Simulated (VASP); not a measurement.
# A VASP study of MnTeS (LDA + U): structure first, properties next, part 2 of 2

Aim: relax MnTeS, then compute properties on the relaxed cell. The cell is invented: it takes the structure of a Materials Project entry for TiTeS (space group 156 there), with some of its atoms replaced by other elements, volume scaled by an estimate. It may not be a known or stable phase.

VASP 6.6.1, plane waves and PAW; the level of theory is named at each step.

Still holding for the runs below: The cell holds one magnetic atom, so no antiferromagnetic order fits into it. The k-mesh is coarse for a metal.

So far, moment of the cell, from the last line of the log (μB): step 2 (full relaxation (LDA + U)) 3.57; step 3 (second relaxation) 3.56; step 5 (band structure (LDA + U)) 3.56. The relaxed cell has a = 3.698, c = 5.347 Å (conventional setting).

## 6. Total and projected DOS (LDA + U)

Here the states are counted by energy and projected on the atoms. The mesh is finer than in the run before.

File INCAR:

```
SYSTEM = MnTeS
PREC = Accurate
ENCUT = 400
EDIFF = 1E-06
NELM = 100
ISMEAR = -5
SIGMA = 0.05
LREAL = .FALSE.
ALGO = Normal
GGA = CA
ISPIN = 2
MAGMOM = -0.381 4.268 -0.19
LDAU = .TRUE.
LDAUTYPE = 2
LDAUL = -1 2 -1
LDAUU = 0 6.2 0
LDAUJ = 0 0 0
LDAUPRINT = 1
LASPH = .TRUE.
LMAXMIX = 4
LORBIT = 11
LWAVE = .FALSE.
LCHARG = .FALSE.
NEDOS = 2001
```

File POSCAR:

```
MnTeS
1.0
    3.6976677078      0.0000000101      0.0000000000
   -1.8488333341      3.2022737419      0.0000000000
    0.0000000000      0.0000000000      5.3471996213
Te Mn S
1 1 1
Direct
    0.0000000000      0.0000000000      0.7013717604
    0.3333333300      0.6666666700      0.0400267310
    0.6666666700      0.3333333300      0.2586005086
```

File KPOINTS:

```
Automatic mesh
0
Gamma
9 9 6
0 0 0
```

Potentials, in the order of the species: Te, Mn_pv and S (LDA family, release 64).

Launch:

```sh
mpirun -np 1 vasp_std
```

The job ended after 48 s (1 MPI rank of Intel Xeon 6975P-C (Granite Rapids), shared host; peak memory 0.21 GiB).

With tetrahedra the forces and stress of a metal are not exact derivatives of the energy.

Numbers from this step:

| Quantity | Value |
| --- | --- |
| SCF cycles | 19 |
| irreducible k-points | 62 |
| Fermi energy | 6.448 eV |
| pressure | 0.04982 GPa |
| moment of the cell, from the last line of the log | 3.577 μB |
| DOS at the Fermi level | 1.593 states/eV/cell |

The density of states has structure finer than the step of the table below, so its rows give means over 0.5 eV, whole bins alone (the curve runs from -12.0 to 4.78 eV). Peaks (eV: height): total up -5.85: 3.90, -5.53: 8.06, -5.40: 7.51, -5.04: 11.8; total down 3.50: 3.94, 3.85: 5.72, 4.14: 4.94, 4.49: 4.75; Mn d up -5.85: 2.31, -5.53: 5.85, -5.40: 5.73, -5.04: 10.2; Mn d down 3.50: 2.72, 3.85: 4.40, 4.14: 3.68, 4.49: 3.39; S p down -4.88: 0.312, -3.76: 0.249, -2.44: 0.609, -0.52: 0.365.

States under -12.0 eV and over 4.8 eV are left out. The density of states by energy, zero at the Fermi level; means over each step; 7 of 8 lines; values in states/eV/cell:

| energy (eV) | total up | total down | Mn d up | Mn d down | S p down | Te p down | Te s up |
| --- | --- | --- | --- | --- | --- | --- | --- |
| -11.5 | 0.170 | 0.250 | 0.00124 | 6.8e-4 | 0.00172 | 0.00156 | 0.0879 |
| -11.0 | 0.558 | 0.830 | 0.0110 | 0.00544 | 0.00352 | 0.00390 | 0.292 |
| -10.5 | 1.24 | 0.855 | 0.0399 | 0.00733 | 0.00346 | 0.00230 | 0.752 |
| -10.0 | 0 | 0 | 0 | 0 | 0 | 0 | 0 |
| -9.5 | 0 | 0 | 0 | 0 | 0 | 0 | 0 |
| -9.0 | 0 | 0 | 0 | 0 | 0 | 0 | 0 |
| -8.5 | 0 | 0 | 0 | 0 | 0 | 0 | 0 |
| -8.0 | 0 | 0 | 0 | 0 | 0 | 0 | 0 |
| -7.5 | 0 | 0 | 0 | 0 | 0 | 0 | 0 |
| -7.0 | 0 | 0 | 0 | 0 | 0 | 0 | 0 |
| -6.5 | 0.00259 | 0 | 0.00113 | 0 | 0 | 0 | 5.6e-6 |
| -6.0 | 2.00 | 0 | 1.11 | 0 | 0 | 0 | 0.00460 |
| -5.5 | 4.07 | 0.0967 | 2.96 | 0.00128 | 0.0149 | 0.0180 | 0.00944 |
| -5.0 | 4.08 | 1.06 | 3.44 | 0.0166 | 0.190 | 0.178 | 0.0265 |
| -4.5 | 0.460 | 1.14 | 0.277 | 0.0250 | 0.231 | 0.179 | 0.00525 |
| -4.0 | 1.41 | 0.811 | 0.494 | 0.0238 | 0.179 | 0.127 | 0.0240 |
| -3.5 | 0.910 | 0.790 | 0.238 | 0.0254 | 0.207 | 0.105 | 0.0192 |
| -3.0 | 0.918 | 0.959 | 0.171 | 0.0344 | 0.279 | 0.115 | 0.0150 |
| -2.5 | 0.989 | 1.49 | 0.140 | 0.0846 | 0.481 | 0.165 | 0.0126 |
| -2.0 | 0.932 | 1.18 | 0.114 | 0.0926 | 0.354 | 0.167 | 0.0118 |
| -1.5 | 1.12 | 0.759 | 0.129 | 0.0545 | 0.121 | 0.203 | 0.0162 |
| -1.0 | 0.879 | 1.18 | 0.0987 | 0.112 | 0.167 | 0.355 | 0.0130 |
| -0.5 | 0.752 | 1.54 | 0.0904 | 0.174 | 0.235 | 0.476 | 0.00890 |
| 0.0 | 0.962 | 0.665 | 0.103 | 0.0648 | 0.0922 | 0.233 | 0.00819 |
| 0.5 | 0.903 | 0.281 | 0.0954 | 0.0219 | 0.0403 | 0.108 | 0.00597 |
| 1.0 | 1.28 | 0.0281 | 0.135 | 0.00164 | 0.00590 | 0.00994 | 0.00440 |
| 1.5 | 0.699 | 0 | 0.0667 | 0 | 0 | 0 | 0.00135 |
| 2.0 | 0.00176 | 0.0603 | 2.0e-4 | 0.0260 | 0.00138 | 0.00102 | 0 |
| 2.5 | 0 | 0.710 | 0 | 0.370 | 0.0140 | 0.0134 | 0 |
| 3.0 | 0 | 1.39 | 0 | 0.860 | 0.0175 | 0.0316 | 0 |
| 3.5 | 0.00178 | 2.61 | 1.8e-5 | 1.82 | 0.0259 | 0.0791 | 0 |
| 4.0 | 0.0690 | 3.10 | 0.00115 | 2.33 | 0.0804 | 0.0715 | 2.6e-4 |
| 4.5 | 0.583 | 2.22 | 0.0166 | 1.56 | 0.117 | 0.0978 | 0.00432 |

The finer mesh and the other smearing move the Fermi level by -0.04 eV from the 6×6×4 run, a small shift, which tests the Fermi level alone.

## 7. Bands along the symmetry lines (LDA + U + SOC)

This step: LDA, DFT+U (Mn d 6.2 eV), spin-orbit coupling, spin-polarised from a ferromagnetic start; plane waves and PAW (Te, Mn_pv, S); invented cell (VASP 6.6.1).

The mesh alone shows little of the dispersion and can miss band extrema, so KPOINTS_OPT adds a path through the symmetry points after the self-consistent cycle. Spin-orbit coupling needs spinors and the noncollinear program, where each band holds one electron.

File INCAR:

```
SYSTEM = MnTeS
PREC = Accurate
ENCUT = 400
EDIFF = 1E-06
NELM = 100
ISMEAR = 0
SIGMA = 0.05
LREAL = .FALSE.
ALGO = Normal
GGA = CA
LNONCOLLINEAR = .TRUE.
MAGMOM = 0 0 -0.381 0 0 4.268 0 0 -0.19
NBANDS = 36
GGA_COMPAT = .FALSE.
LASPH = .TRUE.
LSORBIT = .TRUE.
LORBMOM = .TRUE.
ISYM = -1
LDAU = .TRUE.
LDAUTYPE = 2
LDAUL = -1 2 -1
LDAUU = 0 6.2 0
LDAUJ = 0 0 0
LDAUPRINT = 1
LMAXMIX = 4
LORBIT = 11
LWAVE = .FALSE.
LCHARG = .FALSE.
```

POSCAR is that of step 6.

File KPOINTS:

```
Automatic mesh
0
Gamma
5 5 3
0 0 0
```

File KPOINTS_OPT:

```
Line mode
16
Line-mode
Reciprocal
  0.00000000   0.00000000   0.00000000 GAMMA
  0.50000000   0.00000000   0.00000000 M

  0.50000000   0.00000000   0.00000000 M
  0.33333333   0.33333333   0.00000000 K

  0.33333333   0.33333333   0.00000000 K
  0.00000000   0.00000000   0.00000000 GAMMA

  0.00000000   0.00000000   0.00000000 GAMMA
  0.00000000   0.00000000   0.50000000 A

  0.00000000   0.00000000   0.50000000 A
  0.50000000   0.00000000   0.50000000 L

  0.50000000   0.00000000   0.50000000 L
  0.33333333   0.33333333   0.50000000 H

  0.33333333   0.33333333   0.50000000 H
  0.00000000   0.00000000   0.50000000 A

  0.50000000   0.00000000   0.50000000 L
  0.50000000   0.00000000   0.00000000 M

  0.33333333   0.33333333   0.00000000 K
  0.33333333   0.33333333   0.50000000 H
```

Launch:

```sh
mpirun -np 1 vasp_ncl
```

The job ended after 6 min (1 MPI rank; peak memory 0.46 GiB).

Numbers from this step:

```
SCF cycles                                        : 38
bands                                             : 36
irreducible k-points                              : 75
free energy (TOTEN)                               : -16.02 eV
energy at zero smearing                           : -16.02 eV
Fermi energy                                      : 6.410 eV
pressure                                          : 0.7351 GPa
moment of the cell, from the last line of the log : -1.84e-4, 2.26e-4, 3.797 μB
```

Spin moment in the PAW sphere by atom:

| atom | x (μB) | y (μB) | z (μB) | size |
| --- | --- | --- | --- | --- |
| Te1 | 0.00 | 0.00 | -0.29 | 0.29 |
| Mn2 | 0.00 | 0.00 | 4.31 | 4.31 |
| S3 | 0.00 | 0.00 | -0.18 | 0.18 |

Orbital moment by atom:

| atom | x (μB) | y (μB) | z (μB) | size |
| --- | --- | --- | --- | --- |
| Te1 | 0.0000 | 0.0000 | -0.0040 | 0.0040 |
| Mn2 | 0.0000 | 0.0000 | 0.0140 | 0.0140 |
| S3 | 0.0000 | 0.0000 | -0.0010 | 0.0010 |

On-site spin-orbit energy by atom:

| atom | on-site spin-orbit energy (eV) |
| --- | --- |
| Te1 | -0.295 |
| Mn2 | -0.030 |
| S3 | -0.002 |

Electronic bands along the path, in eV, zero at the Fermi level; # counts the bands kept:

| point | #12 | #13 | #14 | #15 | #16 | #17 | #18 | #19 |
| --- | --- | --- | --- | --- | --- | --- | --- | --- |
| Γ | 0.54 | 0.74 | 1.27 | 1.50 | 1.70 | 1.73 | 3.12 | 3.15 |
| 0.47 of the way | -1.18 | -0.82 | 0.08 | 0.15 | 1.33 | 1.56 | 2.68 | 3.62 |
| M | -2.41 | -2.13 | -1.72 | -0.72 | -0.36 | 1.45 | 1.98 | 3.71 |
| 0.47 of the way | -2.67 | -2.01 | -1.66 | -1.30 | -0.66 | 0.29 | 2.88 | 3.46 |
| K | -2.11 | -1.88 | -1.87 | -1.74 | -1.57 | -0.95 | 3.05 | 3.31 |
| 0.53 of the way | -1.65 | -0.54 | -0.20 | 0.05 | 0.59 | 1.30 | 3.00 | 3.50 |
| Γ | 0.54 | 0.74 | 1.27 | 1.50 | 1.70 | 1.73 | 3.12 | 3.15 |
| 0.47 of the way | 0.05 | 0.17 | 0.74 | 1.05 | 1.29 | 1.88 | 3.12 | 3.15 |
| A | -0.38 | -0.23 | 0.22 | 0.80 | 1.49 | 2.10 | 3.08 | 3.09 |
| 0.47 of the way | -0.89 | -0.77 | -0.65 | -0.15 | 0.17 | 0.84 | 2.80 | 3.55 |
| L | -1.26 | -0.75 | -0.63 | -0.41 | 0.10 | 0.67 | 2.57 | 3.73 |
| 0.47 of the way | -2.38 | -1.89 | -0.57 | -0.26 | 0.55 | 1.37 | 2.89 | 3.82 |
| H | -3.62 | -3.45 | -0.40 | -0.28 | 0.75 | 1.92 | 3.50 | 3.54 |
| 0.47 of the way | -1.71 | -1.06 | -0.64 | -0.40 | 0.16 | 0.72 | 3.09 | 3.33 |
| A | -0.38 | -0.23 | 0.22 | 0.80 | 1.49 | 2.10 | 3.08 | 3.09 |
| jump to L | -1.26 | -0.75 | -0.63 | -0.41 | 0.10 | 0.67 | 2.57 | 3.73 |
| 0.47 of the way | -1.75 | -1.57 | -0.78 | -0.59 | 0.51 | 0.76 | 2.27 | 3.73 |
| M | -2.41 | -2.13 | -1.72 | -0.72 | -0.36 | 1.45 | 1.98 | 3.71 |
| jump to K | -2.11 | -1.88 | -1.87 | -1.74 | -1.57 | -0.95 | 3.05 | 3.31 |
| 0.47 of the way | -2.61 | -2.42 | -1.32 | -1.08 | -0.35 | 0.53 | 3.31 | 3.45 |
| H | -3.62 | -3.45 | -0.40 | -0.28 | 0.75 | 1.92 | 3.50 | 3.54 |

Of the projections kept (Te, Mn, S), the largest for each band there; the rest of the weight can lie on other orbitals:

| point | #12 | #13 | #14 | #15 | #16 | #17 | #18 | #19 |
| --- | --- | --- | --- | --- | --- | --- | --- | --- |
| Γ | Te 0.76 | Te 0.75 | Te 0.78 | Te 0.59 | Te 0.91 | S 0.51 | Mn 0.98 | Mn 0.98 |
| M | S 0.73 | S 0.50 | Te 0.53 | Te 0.50 | Te 0.55 | Te 0.53 | Mn 0.85 | Mn 0.96 |
| K | S 0.46 | S 0.52 | S 0.41 | Te 0.44 | Te 0.59 | Te 0.57 | Mn 0.93 | Mn 0.93 |
| Γ | Te 0.76 | Te 0.75 | Te 0.78 | Te 0.59 | Te 0.91 | S 0.51 | Mn 0.98 | Mn 0.98 |
| A | S 0.66 | S 0.71 | Te 0.82 | Te 0.78 | Te 0.69 | Te 0.78 | Mn 0.98 | Mn 0.97 |
| L | S 0.66 | Te 0.73 | S 0.47 | Te 0.44 | Te 0.74 | Te 0.49 | Mn 0.93 | Mn 0.95 |

Force by atom:

| atom | x (eV/Å) | y (eV/Å) | z (eV/Å) | size |
| --- | --- | --- | --- | --- |
| Te1 | 0.000 | 0.000 | -0.179 | 0.179 |
| Mn2 | 0.000 | 0.000 | 0.199 | 0.199 |
| S3 | 0.000 | 0.000 | -0.020 | 0.020 |

At these settings, which differ from those of the relaxation, the cell is under a pressure of 0.7 GPa.

## 8. Bands along the symmetry lines (r2SCAN + U)

This step: r2SCAN, DFT+U (Mn d 6.2 eV), spin-polarised from a ferromagnetic start; plane waves and PAW (Te, Mn_pv, S); invented cell (VASP 6.6.1).

The mesh alone shows little of the dispersion and can miss band extrema, so KPOINTS_OPT adds a path through the symmetry points after the self-consistent cycle. r2SCAN adds the kinetic-energy density, costs more than a GGA and is run with LASPH.

File INCAR:

```
SYSTEM = MnTeS
PREC = Accurate
ENCUT = 400
EDIFF = 1E-06
NELM = 100
ISMEAR = 0
SIGMA = 0.05
LREAL = .FALSE.
ALGO = Normal
METAGGA = R2SCAN
LASPH = .TRUE.
ISPIN = 2
MAGMOM = -0.381 4.268 -0.19
LDAU = .TRUE.
LDAUTYPE = 2
LDAUL = -1 2 -1
LDAUU = 0 6.2 0
LDAUJ = 0 0 0
LDAUPRINT = 1
LMAXMIX = 4
LORBIT = 11
LWAVE = .FALSE.
LCHARG = .FALSE.
```

POSCAR is that of step 7.

File KPOINTS:

```
Automatic mesh
0
Gamma
6 6 4
0 0 0
```

KPOINTS_OPT is that of step 7.

Launch:

```sh
mpirun -np 1 vasp_std
```

Run time: 3 min. Hardware: 1 MPI rank; peak memory 0.21 GiB.

The PAW data sets were made with LDA, a small mismatch for this functional. At this level the cell is under a pressure of 7.3 GPa, so at these settings it is away from equilibrium.

Numbers from this step:

```
SCF cycles                                        : 19
bands                                             : 18
irreducible k-points                              : 24
free energy (TOTEN)                               : -577.4027 eV
energy at zero smearing                           : -577.4022 eV
Fermi energy                                      : 6.642 eV
pressure                                          : 7.290 GPa
moment of the cell, from the last line of the log : 3.447 μB
```

Spin moment in the PAW sphere by atom:

| atom | spin moment in the PAW sphere (μB) |
| --- | --- |
| Te1 | -0.55 |
| Mn2 | 4.45 |
| S3 | -0.26 |

Spin up. Electronic bands along the path, in eV, zero at the Fermi level; # counts the bands kept:

| point | #6 | #7 | #8 | #9 | #10 | #11 |
| --- | --- | --- | --- | --- | --- | --- |
| Γ | -4.50 | -0.23 | -0.23 | 1.58 | 1.58 | 1.93 |
| 0.47 of the way | -4.22 | -2.70 | -1.25 | -0.78 | 1.47 | 1.66 |
| M | -3.88 | -3.31 | -2.91 | -2.22 | -0.55 | 1.52 |
| 0.47 of the way | -4.32 | -3.00 | -2.77 | -2.11 | -0.68 | 0.30 |
| K | -4.94 | -2.16 | -2.05 | -1.90 | -1.72 | -0.98 |
| 0.53 of the way | -4.09 | -2.80 | -2.46 | -0.15 | 0.73 | 1.36 |
| Γ | -4.50 | -0.23 | -0.23 | 1.58 | 1.58 | 1.93 |
| 0.47 of the way | -3.90 | -0.32 | -0.32 | 0.71 | 1.75 | 1.75 |
| A | -2.18 | -1.44 | -0.42 | -0.42 | 1.96 | 1.96 |
| 0.47 of the way | -3.30 | -1.97 | -0.83 | -0.78 | 0.23 | 0.91 |
| L | -5.26 | -4.52 | -1.41 | -0.45 | 0.10 | 0.73 |
| 0.47 of the way | -4.86 | -4.44 | -2.57 | -1.98 | 0.75 | 1.45 |
| H | -4.20 | -4.05 | -3.84 | -3.68 | 0.97 | 2.03 |
| 0.47 of the way | -3.75 | -2.53 | -1.88 | -1.20 | 0.25 | 0.89 |
| A | -2.18 | -1.44 | -0.42 | -0.42 | 1.96 | 1.96 |
| jump to L | -5.26 | -4.52 | -1.41 | -0.45 | 0.10 | 0.73 |
| 0.47 of the way | -4.64 | -4.13 | -1.86 | -1.59 | 0.56 | 0.79 |
| M | -3.88 | -3.31 | -2.91 | -2.22 | -0.55 | 1.52 |
| jump to K | -4.94 | -2.16 | -2.05 | -1.90 | -1.72 | -0.98 |
| 0.47 of the way | -4.77 | -3.24 | -3.23 | -2.59 | -0.26 | 0.58 |
| H | -4.20 | -4.05 | -3.84 | -3.68 | 0.97 | 2.03 |

Of the projections kept (Te, Mn, S), the largest for each band there; the rest of the weight can lie on other orbitals:

| point | #6 | #7 | #8 | #9 | #10 | #11 |
| --- | --- | --- | --- | --- | --- | --- |
| Γ | Mn 0.68 | S 0.76 | S 0.76 | Te 0.92 | Te 0.92 | S 0.54 |
| M | Mn 0.59 | S 0.45 | S 0.54 | S 0.56 | Te 0.48 | Te 0.56 |
| K | Mn 0.56 | S 0.51 | S 0.46 | Te 0.43 | Te 0.42 | Te 0.68 |
| Γ | Mn 0.68 | S 0.76 | S 0.76 | Te 0.92 | Te 0.92 | S 0.54 |
| A | Te 0.62 | S 0.54 | S 0.73 | S 0.73 | Te 0.79 | Te 0.79 |
| L | S 0.50 | Mn 0.72 | S 0.71 | S 0.62 | Te 0.80 | Te 0.53 |

Spin down. The electronic bands at the labelled points (eV, zero at the Fermi level; # counts the bands kept):

| point | #3 | #4 | #5 | #6 | #7 | #8 | #9 | #10 |
| --- | --- | --- | --- | --- | --- | --- | --- | --- |
| Γ | -2.16 | 0.62 | 0.62 | 0.99 | 4.20 | 4.20 | 4.50 | 4.81 |
| 0.47 of the way | -2.44 | -1.96 | -0.13 | -0.11 | 3.50 | 4.71 | 4.76 | 5.48 |
| M | -3.39 | -2.78 | -2.00 | -0.77 | 2.63 | 4.82 | 5.26 | 5.67 |
| 0.47 of the way | -3.35 | -3.22 | -2.00 | -1.51 | 3.64 | 4.47 | 5.02 | 5.31 |
| K | -3.72 | -2.85 | -2.33 | -2.21 | 3.82 | 4.38 | 5.02 | 5.50 |
| 0.53 of the way | -3.23 | -1.95 | -0.74 | -0.26 | 3.93 | 4.40 | 5.12 | 5.21 |
| Γ | -2.16 | 0.62 | 0.62 | 0.99 | 4.20 | 4.20 | 4.50 | 4.81 |
| 0.47 of the way | -2.08 | -0.14 | 0.43 | 0.43 | 4.18 | 4.18 | 4.42 | 5.36 |
| A | -1.97 | -1.97 | 0.20 | 0.20 | 4.11 | 4.11 | 4.41 | 5.86 |
| 0.47 of the way | -2.23 | -1.41 | -1.11 | -0.51 | 3.69 | 4.54 | 4.91 | 5.22 |
| L | -2.56 | -1.61 | -1.09 | -0.78 | 3.43 | 4.83 | 5.05 | 5.36 |
| 0.47 of the way | -3.26 | -2.77 | -0.83 | -0.57 | 3.83 | 4.84 | 5.19 | 5.22 |
| H | -4.21 | -3.96 | -0.63 | -0.55 | 4.44 | 4.65 | 4.80 | 5.59 |
| 0.47 of the way | -2.68 | -2.04 | -0.89 | -0.79 | 3.98 | 4.34 | 4.88 | 5.17 |
| A | -1.97 | -1.97 | 0.20 | 0.20 | 4.11 | 4.11 | 4.41 | 5.86 |
| jump to L | -2.56 | -1.61 | -1.09 | -0.78 | 3.43 | 4.83 | 5.05 | 5.36 |
| 0.47 of the way | -2.67 | -2.53 | -0.98 | -0.94 | 2.99 | 4.68 | 5.01 | 5.53 |
| M | -3.39 | -2.78 | -2.00 | -0.77 | 2.63 | 4.82 | 5.26 | 5.67 |
| jump to K | -3.72 | -2.85 | -2.33 | -2.21 | 3.82 | 4.38 | 5.02 | 5.50 |
| 0.47 of the way | -4.42 | -2.89 | -1.67 | -1.32 | 4.27 | 4.54 | 4.80 | 5.56 |
| H | -4.21 | -3.96 | -0.63 | -0.55 | 4.44 | 4.65 | 4.80 | 5.59 |

Of the projections kept (Te, Mn, S), the largest for each band there; the rest of the weight can lie on other orbitals:

| point | #3 | #4 | #5 | #6 | #7 | #8 | #9 | #10 |
| --- | --- | --- | --- | --- | --- | --- | --- | --- |
| Γ | S 0.72 | Te 0.83 | Te 0.83 | S 0.51 | Mn 0.97 | Mn 0.97 | Mn 0.89 | S 0.37 |
| M | S 0.60 | S 0.72 | Te 0.54 | Te 0.64 | Mn 0.79 | Mn 0.93 | Mn 0.98 | Mn 0.93 |
| K | Te 0.72 | S 0.77 | S 0.50 | Te 0.81 | Mn 0.86 | Mn 0.92 | Mn 0.91 | Mn 0.93 |
| Γ | S 0.72 | Te 0.83 | Te 0.83 | S 0.51 | Mn 0.97 | Mn 0.97 | Mn 0.89 | S 0.37 |
| A | S 0.79 | S 0.79 | Te 0.87 | Te 0.87 | Mn 0.96 | Mn 0.96 | Mn 0.83 | Mn 0.79 |
| L | S 0.76 | S 0.59 | Te 0.82 | Te 0.57 | Mn 0.92 | Mn 0.93 | Mn 0.87 | Mn 0.64 |

Force by atom:

| atom | x (eV/Å) | y (eV/Å) | z (eV/Å) | size |
| --- | --- | --- | --- | --- |
| Te1 | 0.000 | 0.000 | -0.318 | 0.318 |
| Mn2 | 0.000 | 0.000 | 0.131 | 0.131 |
| S3 | 0.000 | 0.000 | 0.186 | 0.186 |

There is no gap at this level.

## 9. Relaxing the atoms (LDA + U), changed input

This step: LDA, DFT+U (Mn d 6.2 eV), spin-polarised from a ferromagnetic start; plane waves and PAW (Te, Mn_pv, S); invented cell (VASP 6.6.1).

With the cell held (ISIF = 2), the atoms move to where the forces vanish. Some settings are moved from the usual, to see what they do.

Changes to INCAR since step 8:

```diff
@@ -9,4 +9,3 @@
 ALGO = Normal
-METAGGA = R2SCAN
-LASPH = .TRUE.
+GGA = CA
 ISPIN = 2
@@ -19,2 +18,3 @@
 LDAUPRINT = 1
+LASPH = .TRUE.
 LMAXMIX = 4
@@ -23 +23,7 @@
 LCHARG = .FALSE.
+IBRION = 2
+NSW = 60
+ISIF = 2
+EDIFFG = -0.01
+ISYM = 3
+NBANDS = 16
```

POSCAR is that of step 8.

KPOINTS is that of step 8.

Launch:

```sh
mpirun -np 1 vasp_std
```

Run time: 4.2 s. Hardware: 1 MPI rank.

The run ended with an error.

VASP's message: “internal error in CHECK_FULL_KPOINTS: KPOINTS_FULL not properly initialised”. No number of this run is used.

ISYM = 3 is meant for hybrids and fails here together with this job; the default ISYM avoids it.

## 10. Results

```
relaxed volume                            : 21.11 Å³/atom
relaxed conventional cell a, b, c         : 3.698, 3.698, 5.347 Å; angles 90.0, 90.0, 120.0°
space group after relaxing, within 0.02 Å : P3m1 (No. 156)
moment of the cell (6×6×4 mesh)           : 3.56 μB
largest site moment (6×6×4 mesh)          : 4.27 μB on Mn2
band gap                                  : none, a metal
DOS at the Fermi level                    : 1.59 states/eV/cell
band gap (LDA + U + SOC)                  : none, a metal
band gap (r2SCAN + U)                     : none, a metal
```

In words: With LDA + U, MnTeS relaxes to 21.11 Å³/atom in space group P3m1, comes out as a metal and keeps moments of up to 4.27 μB (6×6×4 mesh). Not obtained: relaxing the atoms (LDA + U), changed input, because the run crashed. Bands along the symmetry lines (LDA + U + SOC): Of the orbital moment by atom, the largest in size is 0.0140 μB, on Mn2. Bands along the symmetry lines (LDA + U + SOC): Of the bands kept, 6 cross the Fermi level on this path (spinor bands, one electron each). Bands along the symmetry lines (r2SCAN + U), spin up: Of the bands kept, 3 cross the Fermi level on this path. Bands along the symmetry lines (r2SCAN + U), spin down: Of the bands kept, 3 cross the Fermi level on this path. The other levels ran on the cell relaxed with LDA + U, and without spin-orbit coupling unless named. The k-sampling is coarse for a metal, so the Fermi level, moments, pressures and the shape of the cell carry errors. Only the typed magnetic starts were tried, so the magnetic ground state may differ and with it the other results. The bonds form layers, and without a dispersion term the spacing between them, and what depends on it, is unreliable. No search among competing phases was made. All values are for a static lattice at zero temperature.

[Lines on the potential files, build, host, timing and source positions are cut from VASP's logs without a mark.]

[Logs are printed without paths, hosts, clocks, repeated set-up lines and the standing remarks that a program may print on its own settings, such as how far it seeks lower states.]

[Hosts, paths, dates, database ids (printed as entryN), source tags and the programs' standing remarks are cut or masked in the printed files.]

[A measured line is paired with the nearest computed mode of its activity, which favours agreement.]

[In band tables of VASP the shares of atoms and orbitals are scaled to a sum of 1 inside the atoms' spheres.]
